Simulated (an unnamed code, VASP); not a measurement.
# Cross-check of B28P27 (start site: B_i (4-fold void)) between VASP and the unnamed code

Aim: how closely do two programs agree when they are given the same cell, functional and k mesh? Of the first pair: The structure shown is the start of the unnamed-code relaxation below; VASP solves that cell, so the two are compared at the walk's first step.

Main program and level: unnamed code; plane waves, with VASP 6.6.1 beside it; r2SCAN.

## Step 1: The starting structure

The cell holds 55 atoms: 28 B and 27 P. Its edges and angles: a = 9.623 Å, b = 9.623 Å, c = 9.623 Å, α = 60.0°, β = 60.0°, γ = 60.0°. It derives from BP (BP (F-43m)). Nearest the centre at fractional (0.750, 0.083, 0.750): B28 at 0.05 Å, B24 at 1.93 Å, B3 at 1.96 Å, B19 at 1.97 Å, B21 at 1.97 Å, P40 at 2.22 Å, P54 at 2.22 Å, P46 at 2.25 Å. The cell carries charge +3.

Structure file:

```
B P
1.0
     0.00000    6.80456    6.80456
     6.80456    0.00000    6.80456
     6.80456    6.80456    0.00000
B P
28 27
Direct
  0.99517 0.00477 0.00201
  0.00321 0.99964 0.32746
  0.99970 0.00192 0.66091
  0.00265 0.32851 0.00435
  0.99970 0.32832 0.33870
  0.99775 0.33300 0.67273
  0.99567 0.66438 0.00128
  0.99862 0.66182 0.33859
  0.99907 0.66380 0.67291
  0.33078 0.00587 0.99640
  0.33817 0.99588 0.33556
  0.33175 0.00470 0.66862
  0.33740 0.33659 0.99618
  0.33160 0.33509 0.32843
  0.33517 0.33790 0.66132
  0.33314 0.66924 0.00353
  0.33143 0.66187 0.33511
  0.33497 0.66981 0.66815
  0.66068 0.00213 0.00018
  0.66784 0.99549 0.33866
  0.66354 0.99689 0.67253
  0.66088 0.33616 0.00349
  0.66155 0.33553 0.33173
  0.67158 0.32840 0.66834
  0.66340 0.66712 0.00583
  0.66827 0.66463 0.32869
  0.66550 0.66153 0.67159
  0.74625 0.08005 0.75203
  0.25411 0.25150 0.24411
  0.25262 0.24861 0.57800
  0.25043 0.25235 0.91999
  0.25011 0.57937 0.24800
  0.24796 0.58715 0.57834
  0.25177 0.58685 0.91052
  0.25350 0.91709 0.25216
  0.24424 0.91701 0.58778
  0.24429 0.92119 0.91758
  0.58509 0.24899 0.24465
  0.58482 0.24443 0.58289
  0.58830 0.24661 0.91300
  0.58185 0.57801 0.25376
  0.58438 0.57740 0.58748
  0.58901 0.58188 0.91223
  0.58215 0.92237 0.24995
  0.57751 0.92007 0.58287
  0.58791 0.91519 0.91872
  0.92062 0.25104 0.24398
  0.91331 0.25618 0.58139
  0.91715 0.25064 0.92124
  0.91269 0.58934 0.24912
  0.91585 0.58875 0.58361
  0.91085 0.58319 0.91853
  0.92279 0.91301 0.24894
  0.91333 0.92186 0.58506
  0.92252 0.91596 0.91237
```

## Step 2: unnamed code: relaxation, r2SCAN

The unnamed code runs on its PAW soft_1 files.

The two programs are compared at the cell with which this relaxation starts, whose forces are those of its first step.

input.yaml reads:

```yaml
crystal:
  lattice:
    - [0.0, 2.26818541, 2.26818541]
    - [2.26818541, 0.0, 2.26818541]
    - [2.26818541, 2.26818541, 0.0]
  atoms:
    - { symbol: B, position: [0.0, 0.0, 0.0] }
    - { symbol: P, position: [0.75, 0.75, 0.75] }
  supercell: [3, 3, 3]
  defects: [{ interstitial: { symbol: B, position: [0.75, 0.083333, 0.75] } }]
total_charge: 3
basis:
  ecutwfc: 500
  xc_grid: 2
hamiltonian:
  xc: r2scan
  pseudopotentials: { kind: paw, paw: { folder: soft_1 } }
kpoints:
  mp_grid: { grid: [2, 2, 2], shift: [0.5, 0.5, 0.5] }
magnetization:
  spin_polarized: true
  initial_magnetization: 2
  spin_locking: { lock_magnetization: hard }
scf:
  occupations: { method: fixed }
  max_iter: 100
output:
  forces: true
  charged_corrections: { epsilon: 9.31, static_epsilon: 9.42 }
relax:
  f_tol: 0.02
  max_steps: 80
  random_displacement: { amplitude: 0.05, seed: 4976 }
checkpoint:
  write: "../qp3_M2.relax.run"
  compress: false
  write_wavefunctions: true
  write_every: 100000
```

On the command line:

```
dft run input.yaml --threads 4 --pin off --max-ram 7536MiB --backend cpu --events-out ev --progress --plain --runs-dir out
```

Numbers of over 12 decimals in the logs are rounded to 6 here.

What it wrote:

```text
Warning: This run holds its total moment fixed (magnetization.spin_locking.lock_magnetization: hard) and mixes its density by anderson or broyden (scf.mixing.algorithm, typed or taken by auto). Slabs with a fixed moment have converged under broyden above another state at the same moment, at the default mixing steps and at smaller ones, and under scf.lower_state_search: standard, light or off a state that such a mixer [...]
Engine: dft, x86_64-unknown-linux-gnu
Pseudopotentials: kind: paw
Pseudopotential: B, paw, valence charge 3, recommended cutoff 500 eV (meta_gga), soft_1/B.paw
Pseudopotential: P, paw, valence charge 5, recommended cutoff 500 eV (meta_gga), soft_1/P.paw
Functional definition: r2SCAN
  parameter k0 = 0.174
  parameter k1 = 0.065
  parameter a1 = 4.9479
  exchange = r2scan_x(k0 = k0, k1 = k1, a1 = a1)
  correlation = r2scan_c
Crystal: 55 atoms, lattice volume = 630.129 Å³
Basis set: ecut = 500 eV, 16049 PW (Γ), exchange–correlation on 144×144×144 points (8 copies of the dense FFT grid, shifted against one another)
Bands: 164, of which v1, the nominal top of the filled ones, is band 108 counted from 1 (107 counted from 0)
Symmetry: 1 space group operations
k-points: 4 of 8 (time reversal used)
Non-local potential: B, projectors of the file, l = 0: 2, l = 1: 2, l = 2: 1
Non-local potential: P, projectors of the file, l = 0: 2, l = 1: 2, l = 2: 1
PAW form: soft (Blöchl's): semilocal exchange-correlation on the pseudo side does not see the compensation charge
PAW frozen core: B, regenerated for the run's functional (the file was generated under x = pbe(κ = 0.804, μ = 0.219515), c = pbe(β = 0.066725))
PAW frozen core: P, regenerated for the run's functional (the file was generated under x = pbe(κ = 0.804, μ = 0.219515), c = pbe(β = 0.066725))
PAW one-centre angular grid: B, 302 points (default); XC on 223 of its mesh's 2233 points in the sphere
PAW one-centre angular grid: P, 302 points (default); XC on 160 Gauss nodes
Initial density: superposition of atomic densities (chi_scale 0.1, normalization cell)
Starting moments: Σ|m| = 2 μB on 55 of 55 sites
Initial wavefunctions: pseudopotential atomic-orbital guess
Functional: x = r2scan, c = r2scan; τ floored in thin density (d = 2e-4 eV/Å³)
SCF iter   1: F=—  HF=-24937.653043 eV  |F-HF|=—  |Δ(HF+E_count)|=         —  Δρ=4.26e-2 (↑4.26e-2 ↓4.20e-2)  dr2=4.91e1  dr2_τ=1.37e0  dr2_m=2.73e-2  M=2.000 μB ∫|m|=2.000 μB  β_m=1.20  ethr=3.10e-3  ⟨swp⟩=6.0  Hψ=4644  notcnv=0  defer=418
preconditioner: auto → Resta (q_TF=auto, 2.282 Å⁻¹)  ε∞=4.5  [insulator: Δε(μ)=0.217 eV  Ē_g=11.670 eV  n_scr=136 (ndim 8)  ℏωp=21.7 eV  f_vac=0.000  ε∞_Penn≈4.5]
spin=Collinear: Resta preconditioning applied to the charge; magnetization (m = ρ↑ − ρ↓) channel mixes plain (no charge-response kernel on spin).
SCF iter   2: F=—  HF=-24930.807057 eV  |F-HF|=—  |Δ(HF+E_count)|=    6.85e0  Δρ=2.93e-2 (↑2.93e-2 ↓2.92e-2)  dr2=2.21e1  dr2_τ=4.65e-2  dr2_m=1.56e-3  M=2.000 μB ∫|m|=2.043 μB  β_m=1.20  ethr=3.10e-3  ⟨swp⟩=3.0  Hψ=2242  notcnv=0  defer=428  κ⁻¹=1.0e0(r=1)
SCF iter   3: F=—  HF=-24927.582097 eV  |F-HF|=—  |Δ(HF+E_count)|=    3.22e0  Δρ=1.05e-2 (↑1.03e-2 ↓1.05e-2)  dr2=2.58e0  dr2_τ=9.82e-3  dr2_m=9.27e-4  M=2.000 μB ∫|m|=2.115 μB  β_m=1.20  ethr=3.10e-3  ⟨swp⟩=3.0  Hψ=1811  notcnv=0  defer=430  κ⁻¹=6.3e-2(r=2)
SCF iter   4: F=—  HF=-24927.485810 eV  |F-HF|=—  |Δ(HF+E_count)|=   9.63e-2  Δρ=5.04e-3 (↑5.03e-3 ↓5.04e-3)  dr2=6.83e-1  dr2_τ=1.86e-3  dr2_m=1.39e-4  M=2.000 μB ∫|m|=2.084 μB  β_m=1.20  ethr=1.20e-3  ⟨swp⟩=3.0  Hψ=1787  notcnv=0  defer=432  κ⁻¹=7.4e-3(r=3)
SCF iter   5: F=—  HF=-24927.458693 eV  |F-HF|=—  |Δ(HF+E_count)|=   2.71e-2  Δρ=1.02e-3 (↑9.73e-4 ↓1.02e-3)  dr2=1.87e-2  dr2_τ=4.27e-4  dr2_m=2.67e-4  M=2.000 μB ∫|m|=2.051 μB  β_m=1.20  ethr=3.16e-4  ⟨swp⟩=3.5  Hψ=1970  notcnv=0  defer=432  κ⁻¹=1.4e-4(r=4)
SCF iter   6: F=—  HF=-24927.464893 eV  |F-HF|=—  |Δ(HF+E_count)|=   6.20e-3  Δρ=6.17e-4 (↑6.17e-4 ↓5.95e-4)  dr2=4.52e-3  dr2_τ=1.28e-4  dr2_m=4.41e-5  M=2.000 μB ∫|m|=2.071 μB  β_m=1.20  ethr=8.66e-6  ⟨swp⟩=3.2  Hψ=1814  notcnv=0  defer=432  κ⁻¹=6.3e-5(r=5)
SCF iter   7: F=—  HF=-24927.467009 eV  |F-HF|=—  |Δ(HF+E_count)|=   2.12e-3  Δρ=2.87e-4 (↑2.87e-4 ↓2.87e-4)  dr2=1.01e-3  dr2_τ=2.60e-5  dr2_m=1.65e-5  M=2.000 μB ∫|m|=2.072 μB  β_m=1.20  ethr=2.09e-6  ⟨swp⟩=3.0  Hψ=2188  notcnv=0  defer=432  κ⁻¹=2.0e-5(r=6)
[...]
k-point 2 ↑: bands = [... 104 lower, 7.8965, 8.0523, 8.4847, 8.6878, 8.9721, 10.5581, 11.1378, 11.5036, ... 52 higher]
  k-point 3 ↓: bands = [... 104 lower, 7.9666, 8.1718, 8.5759, 8.8866, 10.3725, 10.6035, 11.1247, 11.6184, ... 52 higher]
--- Relaxed structure (14 steps of the walk, 12 accepted, 0 SCFs on fresh bases) ---
  F+E_penalty+E_count = -24929.72015134 eV   max|allowed force component| = 1.902e-2 eV/Å
  atoms:
    - { symbol: B, position: [0.00183606, -0.00105496, 7.195372948045855e-5] }
    - { symbol: P, position: [0.250296, 0.250065, 0.251432] }
    - { symbol: B, position: [0.0019078, -0.00113801, 0.331878] }
    - { symbol: P, position: [0.250371, 0.250053, 0.582463] }
    - { symbol: B, position: [0.00665652, -0.00262013, 0.664373] }
    - { symbol: P, position: [0.249585, 0.250410, 0.917113] }
    - { symbol: B, position: [0.00129829, 0.332637, -0.000613266] }
    - { symbol: P, position: [0.251306, 0.583235, 0.249993] }
    - { symbol: B, position: [0.00176791, 0.333093, 0.331979] }
    - { symbol: P, position: [0.250441, 0.584585, 0.582514] }
    - { symbol: B, position: [0.00180047, 0.333227, 0.665785] }
    - { symbol: P, position: [0.250284, 0.584609, 0.916915] }
    - { symbol: B, position: [0.00172424, 0.665146, -4.445033652489272e-6] }
    - { symbol: P, position: [0.250522, 0.915783, 0.251281] }
    - { symbol: B, position: [0.00164143, 0.665697, 0.332549] }
    - { symbol: P, position: [0.255090, 0.915167, 0.582096] }
    - { symbol: B, position: [0.00183443, 0.665098, 0.665682] }
    - { symbol: P, position: [0.250443, 0.915709, 0.916857] }
    - { symbol: B, position: [0.328421, 0.000420348, 0.00208041] }
    - { symbol: P, position: [0.584482, 0.249164, 0.250205] }
    - { symbol: B, position: [0.334247, -0.000174806, 0.331994] }
    - { symbol: P, position: [0.574517, 0.257517, 0.577827] }
    - { symbol: B, position: [0.334312, -0.000114779, 0.666818] }
    - { symbol: P, position: [0.574373, 0.257323, 0.924319] }
    - { symbol: B, position: [0.328192, 0.335313, 0.00222114] }
    - { symbol: P, position: [0.584575, 0.583500, 0.250225] }
    - { symbol: B, position: [0.334677, 0.333037, 0.332540] }
    - { symbol: P, position: [0.583012, 0.583709, 0.583700] }
    - { symbol: B, position: [0.328296, 0.335320, 0.667182] }
    - { symbol: P, position: [0.584460, 0.583487, 0.915905] }
    - { symbol: B, position: [0.334672, 0.665671, -6.44716190065786e-5] }
    - { symbol: P, position: [0.583027, 0.916830, 0.250629] }
    - { symbol: B, position: [0.334792, 0.665574, 0.332401] }
    - { symbol: P, position: [0.582928, 0.916925, 0.583720] }
    - { symbol: B, position: [0.334267, 0.664981, 0.666796] }
    - { symbol: P, position: [0.574676, 0.911234, 0.924231] }
    - { symbol: B, position: [0.674400, -0.00195096, -0.00441849] }
    - { symbol: P, position: [0.921035, 0.248739, 0.248961] }
    - { symbol: B, position: [0.669293, -0.000356609, 0.332057] }
    - { symbol: P, position: [0.924339, 0.247872, 0.580950] }
    - { symbol: B, position: [0.674522, -0.00179977, 0.664915] }
    - { symbol: P, position: [0.921042, 0.248685, 0.915411] }
    - { symbol: B, position: [0.673299, 0.332920, -0.00030337] }
    - { symbol: P, position: [0.918685, 0.583142, 0.249959] }
    - { symbol: B, position: [0.673126, 0.333011, 0.327175] }
    - { symbol: P, position: [0.918728, 0.583107, 0.582562] }
    - { symbol: B, position: [0.674496, 0.328634, 0.664832] }
    - { symbol: P, position: [0.920988, 0.582292, 0.915460] }
    - { symbol: B, position: [0.673116, 0.660342, -0.000163757] }
    - { symbol: P, position: [0.918784, 0.915830, 0.249848] }
    - { symbol: B, position: [0.669190, 0.665120, 0.332086] }
    - { symbol: P, position: [0.924413, 0.914167, 0.580888] }
    - { symbol: B, position: [0.669278, 0.665168, 0.666515] }
    - { symbol: P, position: [0.924267, 0.914179, 0.914764] }
    - { symbol: B, position: [0.644869, 0.118598, 0.784976] }
```

Elapsed: 11 min, on 4 threads of Intel Xeon Platinum 8375C at 2.90GHz (Ice Lake), shared host; peak memory 3.6 GiB.

## Step 3: VASP: single point, r2SCAN, start cell, pair 1

The same cell, functional and mesh now go to VASP, with its own data sets.

Lines of VASP's logs that name or quote its potential files are left out.

INCAR reads:

```
SYSTEM = B28P27
PREC = Accurate
ENCUT = 460
EDIFF = 1E-06
NELM = 200
ISMEAR = 0
SIGMA = 0.01
LREAL = Auto
ALGO = Normal
METAGGA = R2SCAN
LASPH = .TRUE.
NELECT = 216
NBANDS = 146
ISPIN = 2
MAGMOM = 0.02 0.02 0.02 0.02 0.02 0.02 0.02 0.02 0.02 0.02 0.02 0.02 0.02 0.02 0.02 0.02 0.02 0.02 0.01 0.01 0.01 0.01 0.01 0.01 0.01 0.01 0.01 0.28 0.01 0.01 0.01 0.01 0.01 0.01 0.01 0.01 0.01 0.01 0.01 0.01 0.01 0.01 0.01 0.01 0.01 0.01 0.01 0.03 0.01 0.01 0.01 0.01 0.01 0.02 0.03
LORBIT = 11
LWAVE = .FALSE.
LCHARG = .FALSE.
ISIF = 2
ISYM = 0
NUPDOWN = 2
GGA_COMPAT = .FALSE.
LMIXTAU = .TRUE.
```

POSCAR reads:

```
B28P27
1.0
    0.0000000000      6.8045562257      6.8045562257
    6.8045562257      0.0000000000      6.8045562257
    6.8045562257      6.8045562257      0.0000000000
B P
28 27
Direct
    0.9951693396      0.0047745215      0.0020104911
    0.0032079241      0.9996434007      0.3274630154
    0.9996998335      0.0019193757      0.6609119465
    0.0026517526      0.3285060665      0.0043506144
    0.9996961595      0.3283215578      0.3386981345
    0.9977534905      0.3330034208      0.6727255016
    0.9956710623      0.6643832970      0.0012840661
    0.9986160743      0.6618186184      0.3385890165
    0.9990742232      0.6638041263      0.6729062628
    0.3307837316      0.0058682005      0.9963977813
    0.3381679751      0.9958831996      0.3355642784
    0.3317487467      0.0046961182      0.6686171514
    0.3373952575      0.3365938827      0.9961762385
    0.3316047256      0.3350857755      0.3284258261
    0.3351664568      0.3379044751      0.6613161609
    0.3331395061      0.6692372506      0.0035299143
    0.3314294019      0.6618724059      0.3351091422
    0.3349674724      0.6698125269      0.6681498174
    0.6606773977      0.0021258550      0.0001796590
    0.6678367919      0.9954900806      0.3386575000
    0.6635381280      0.9968942133      0.6725338653
    0.6608755003      0.3361571900      0.0034934681
    0.6615519588      0.3355286406      0.3317310380
    0.6715784025      0.3283970219      0.6683374858
    0.6633953560      0.6671216828      0.0058307991
    0.6682737785      0.6646284269      0.3286927796
    0.6654964482      0.6615254325      0.6715936864
    0.7462516778      0.0800477624      0.7520320694
    0.2541112811      0.2515049392      0.2441051914
    0.2526241893      0.2486148169      0.5780010289
    0.2504286751      0.2523532679      0.9199875484
    0.2501080810      0.5793705525      0.2479999348
    0.2479569488      0.5871451227      0.5783424913
    0.2517668961      0.5868456175      0.9105199214
    0.2535002934      0.9170855223      0.2521566349
    0.2442390723      0.9170149078      0.5877766848
    0.2442922720      0.9211949012      0.9175839383
    0.5850853998      0.2489907415      0.2446471812
    0.5848204303      0.2444274755      0.5828877547
    0.5883044195      0.2466061627      0.9130040658
    0.5818513903      0.5780073482      0.2537626912
    0.5843810923      0.5774045903      0.5874815149
    0.5890050529      0.5818783575      0.9122325974
    0.5821546429      0.9223741846      0.2499462042
    0.5775124592      0.9200691114      0.5828678416
    0.5879102718      0.9151945099      0.9187239098
    0.9206201392      0.2510418671      0.2439808630
    0.9133147400      0.2561801890      0.5813887591
    0.9171509196      0.2506391223      0.9212392097
    0.9126900850      0.5893402695      0.2491163191
    0.9158514227      0.5887532364      0.5836147676
    0.9108548441      0.5831946814      0.9185255868
    0.9227930951      0.9130142061      0.2489354844
    0.9133317139      0.9218621747      0.5850626945
    0.9225234228      0.9159637004      0.9123697849
```

KPOINTS reads:

```
Points of the shifted mesh
8
Reciprocal
 0.2500000000  0.2500000000  0.2500000000 1
 0.2500000000  0.2500000000  0.7500000000 1
 0.2500000000  0.7500000000  0.2500000000 1
 0.2500000000  0.7500000000  0.7500000000 1
 0.7500000000  0.2500000000  0.2500000000 1
 0.7500000000  0.2500000000  0.7500000000 1
 0.7500000000  0.7500000000  0.2500000000 1
 0.7500000000  0.7500000000  0.7500000000 1
```

Potentials, in the order of the species: B and P (PBE family, release 64).

On the command line:

```
export OMP_NUM_THREADS=3
mpirun -np 1 vasp_std
```

What it wrote:

```text
[banner, memory and clock lines left out]
running    1 mpi-ranks, on    1 nodes
[...]
Offloading initialized ...    1 GPUs detected
[...]
|                                                                             |
|               ----> ADVICE to this user running VASP <----                  |
|                                                                             |
|     You enforced a specific xc type in the INCAR file but a different       |
|     [... a line on the potential file left out ...]
|     I HOPE YOU KNOW WHAT YOU ARE DOING!                                     |
|                                                                             |

 LDA part: xc-table for (None), standard interpolation
 POSCAR, INCAR and KPOINTS ok, starting setup
[...]
entering main loop
       N       E                     dE             d eps       ncg     rms          rms(c)
DAV:   1     0.497309100573E+03    0.49731E+03   -0.91445E+04  4672   0.124E+03
DAV:   2    -0.473139267743E+03   -0.97045E+03   -0.91732E+03  5656   0.222E+02
DAV:   3    -0.536351854950E+03   -0.63213E+02   -0.62145E+02  5760   0.533E+01
DAV:   4    -0.537761680622E+03   -0.14098E+01   -0.14001E+01  5832   0.847E+00
DAV:   5    -0.537795382240E+03   -0.33702E-01   -0.33607E-01  5752   0.120E+00BRMIX: very serious problems
 the old and the new charge density differ
 old charge density:   219.00000 new  216.00000
    0.416E+01
DAV:   6    -0.490650447074E+03    0.47145E+02   -0.24406E+01  5416   0.108E+01    0.250E+01
DAV:   7    -0.489616759515E+03    0.10337E+01   -0.88181E+00  5800   0.593E+00    0.521E+00
DAV:   8    -0.489559116902E+03    0.57643E-01   -0.51997E-01  5600   0.186E+00    0.255E+00
DAV:   9    -0.489564156136E+03   -0.50392E-02   -0.49499E-02  5808   0.532E-01    0.154E+00
[...]
DAV:  13    -0.489569268277E+03   -0.46643E-04   -0.53692E-05  5488   0.242E-02    0.354E-02
DAV:  14    -0.489569267360E+03    0.91758E-06   -0.20544E-05  5520   0.128E-02    0.124E-02
DAV:  15    -0.489569267397E+03   -0.37465E-07   -0.14172E-06  3520   0.393E-03
   1 F= -.48956927E+03 E0= -.48956866E+03  d E =-.120829E-02  mag=     2.0000
```

OUTCAR, selected parts (step 3):

```text
  FREE ENERGIE OF THE ION-ELECTRON SYSTEM (eV)
  ---------------------------------------------------
  free  energy   TOTEN  =      -489.5692673971 eV

  energy  without entropy=     -489.5680591048  energy(sigma->0) =     -489.56866325

 magnetization (x)
# of ion       s       p       d       tot
------------------------------------------
    1        0.002   0.017   0.000   0.019
    2        0.002   0.021   0.000   0.024
    3        0.008   0.006   0.000   0.013
    4        0.000   0.013   0.000   0.013
    5        0.002   0.019   0.000   0.021
    6        0.002   0.018   0.000   0.020
    7        0.001   0.015   0.000   0.016
    8        0.002   0.021   0.000   0.022
    9        0.002   0.016   0.000   0.018
   10        0.002   0.018   0.000   0.020
   11        0.001   0.016   0.000   0.017
   12        0.001   0.014   0.000   0.015
   13        0.002   0.015   0.000   0.017
[...]
--------------------------------------------------
tot          0.362   0.889   0.000   1.251

[... 1 further part left out ...]
```

The run ends at a pressure of -7.38 GPa, with forces up to 3.0 eV/Å.

## Step 4: Comparison

Known differences besides the potentials themselves: VASP starts from the moments at which the unnamed code ended; VASP keeps PBE cores, the unnamed code makes them for the functional; fixed occupations in the unnamed code, narrow Gaussian smearing in VASP; the cutoff is 500 eV in the unnamed code and 460 eV in VASP (PREC = Accurate, projectors in real space). Total energies have different zeros and are not compared.

Forces on 10 of the 55 atoms, those with the largest forces and the largest differences (eV/Å; atoms numbered as in POSCAR):

```tsv
atom	unnamed code x, y, z	VASP x, y, z
B17	0.005, -0.582, 0.562	-0.058, -0.581, 0.593
P31	-0.735, -0.752, 0.510	-0.674, -0.746, 0.483
P33	0.628, 1.200, 0.118	0.692, 1.209, 0.087
P36	-0.787, 0.820, 1.753	-0.763, 0.811, 1.751
P39	0.665, -1.727, 0.512	0.692, -1.711, 0.490
P40	2.598, -0.053, 0.082	2.612, -0.054, 0.061
P43	1.727, -0.082, -0.707	1.763, -0.090, -0.739
P46	0.304, -1.016, -2.840	0.306, -1.020, -2.833
P48	-0.282, 1.308, 1.456	-0.254, 1.307, 1.411
P54	-2.834, -0.243, -0.380	-2.787, -0.238, -0.394
```

The forces differ by 26 meV/Å r.m.s., which is 3.3 % of the r.m.s. force of 0.781 eV/Å (both taken over all components). Moments aren't recorded for both runs of this pair, so they may hold unlike magnetic states. The cell carries a charge of +3 e against a uniform background, so its pressure also hangs on how the neutralising background is counted, and in a defect's cell a gap may be the spacing between its levels.

## Step 5: unnamed code: relaxation, r2SCAN

This run makes the geometry at which the two programs are then compared.

The structure compared here is the end of the unnamed-code relaxation.

This is the run of step 2 again, met here at its other cell.

(Continued in part 2 of 2.)

[Lines on the potential files, build, host, timing and source positions are cut from VASP's logs without a mark.]

[Logs are printed without paths, hosts, clocks, repeated set-up lines and the standing remarks that a program may print on its own settings, such as how far it seeks lower states.]

[Hosts, paths, dates, database ids (printed as entryN), source tags and the programs' standing remarks are cut or masked in the printed files.]

[VASP runs that did not converge can be left out without a line of their own.]
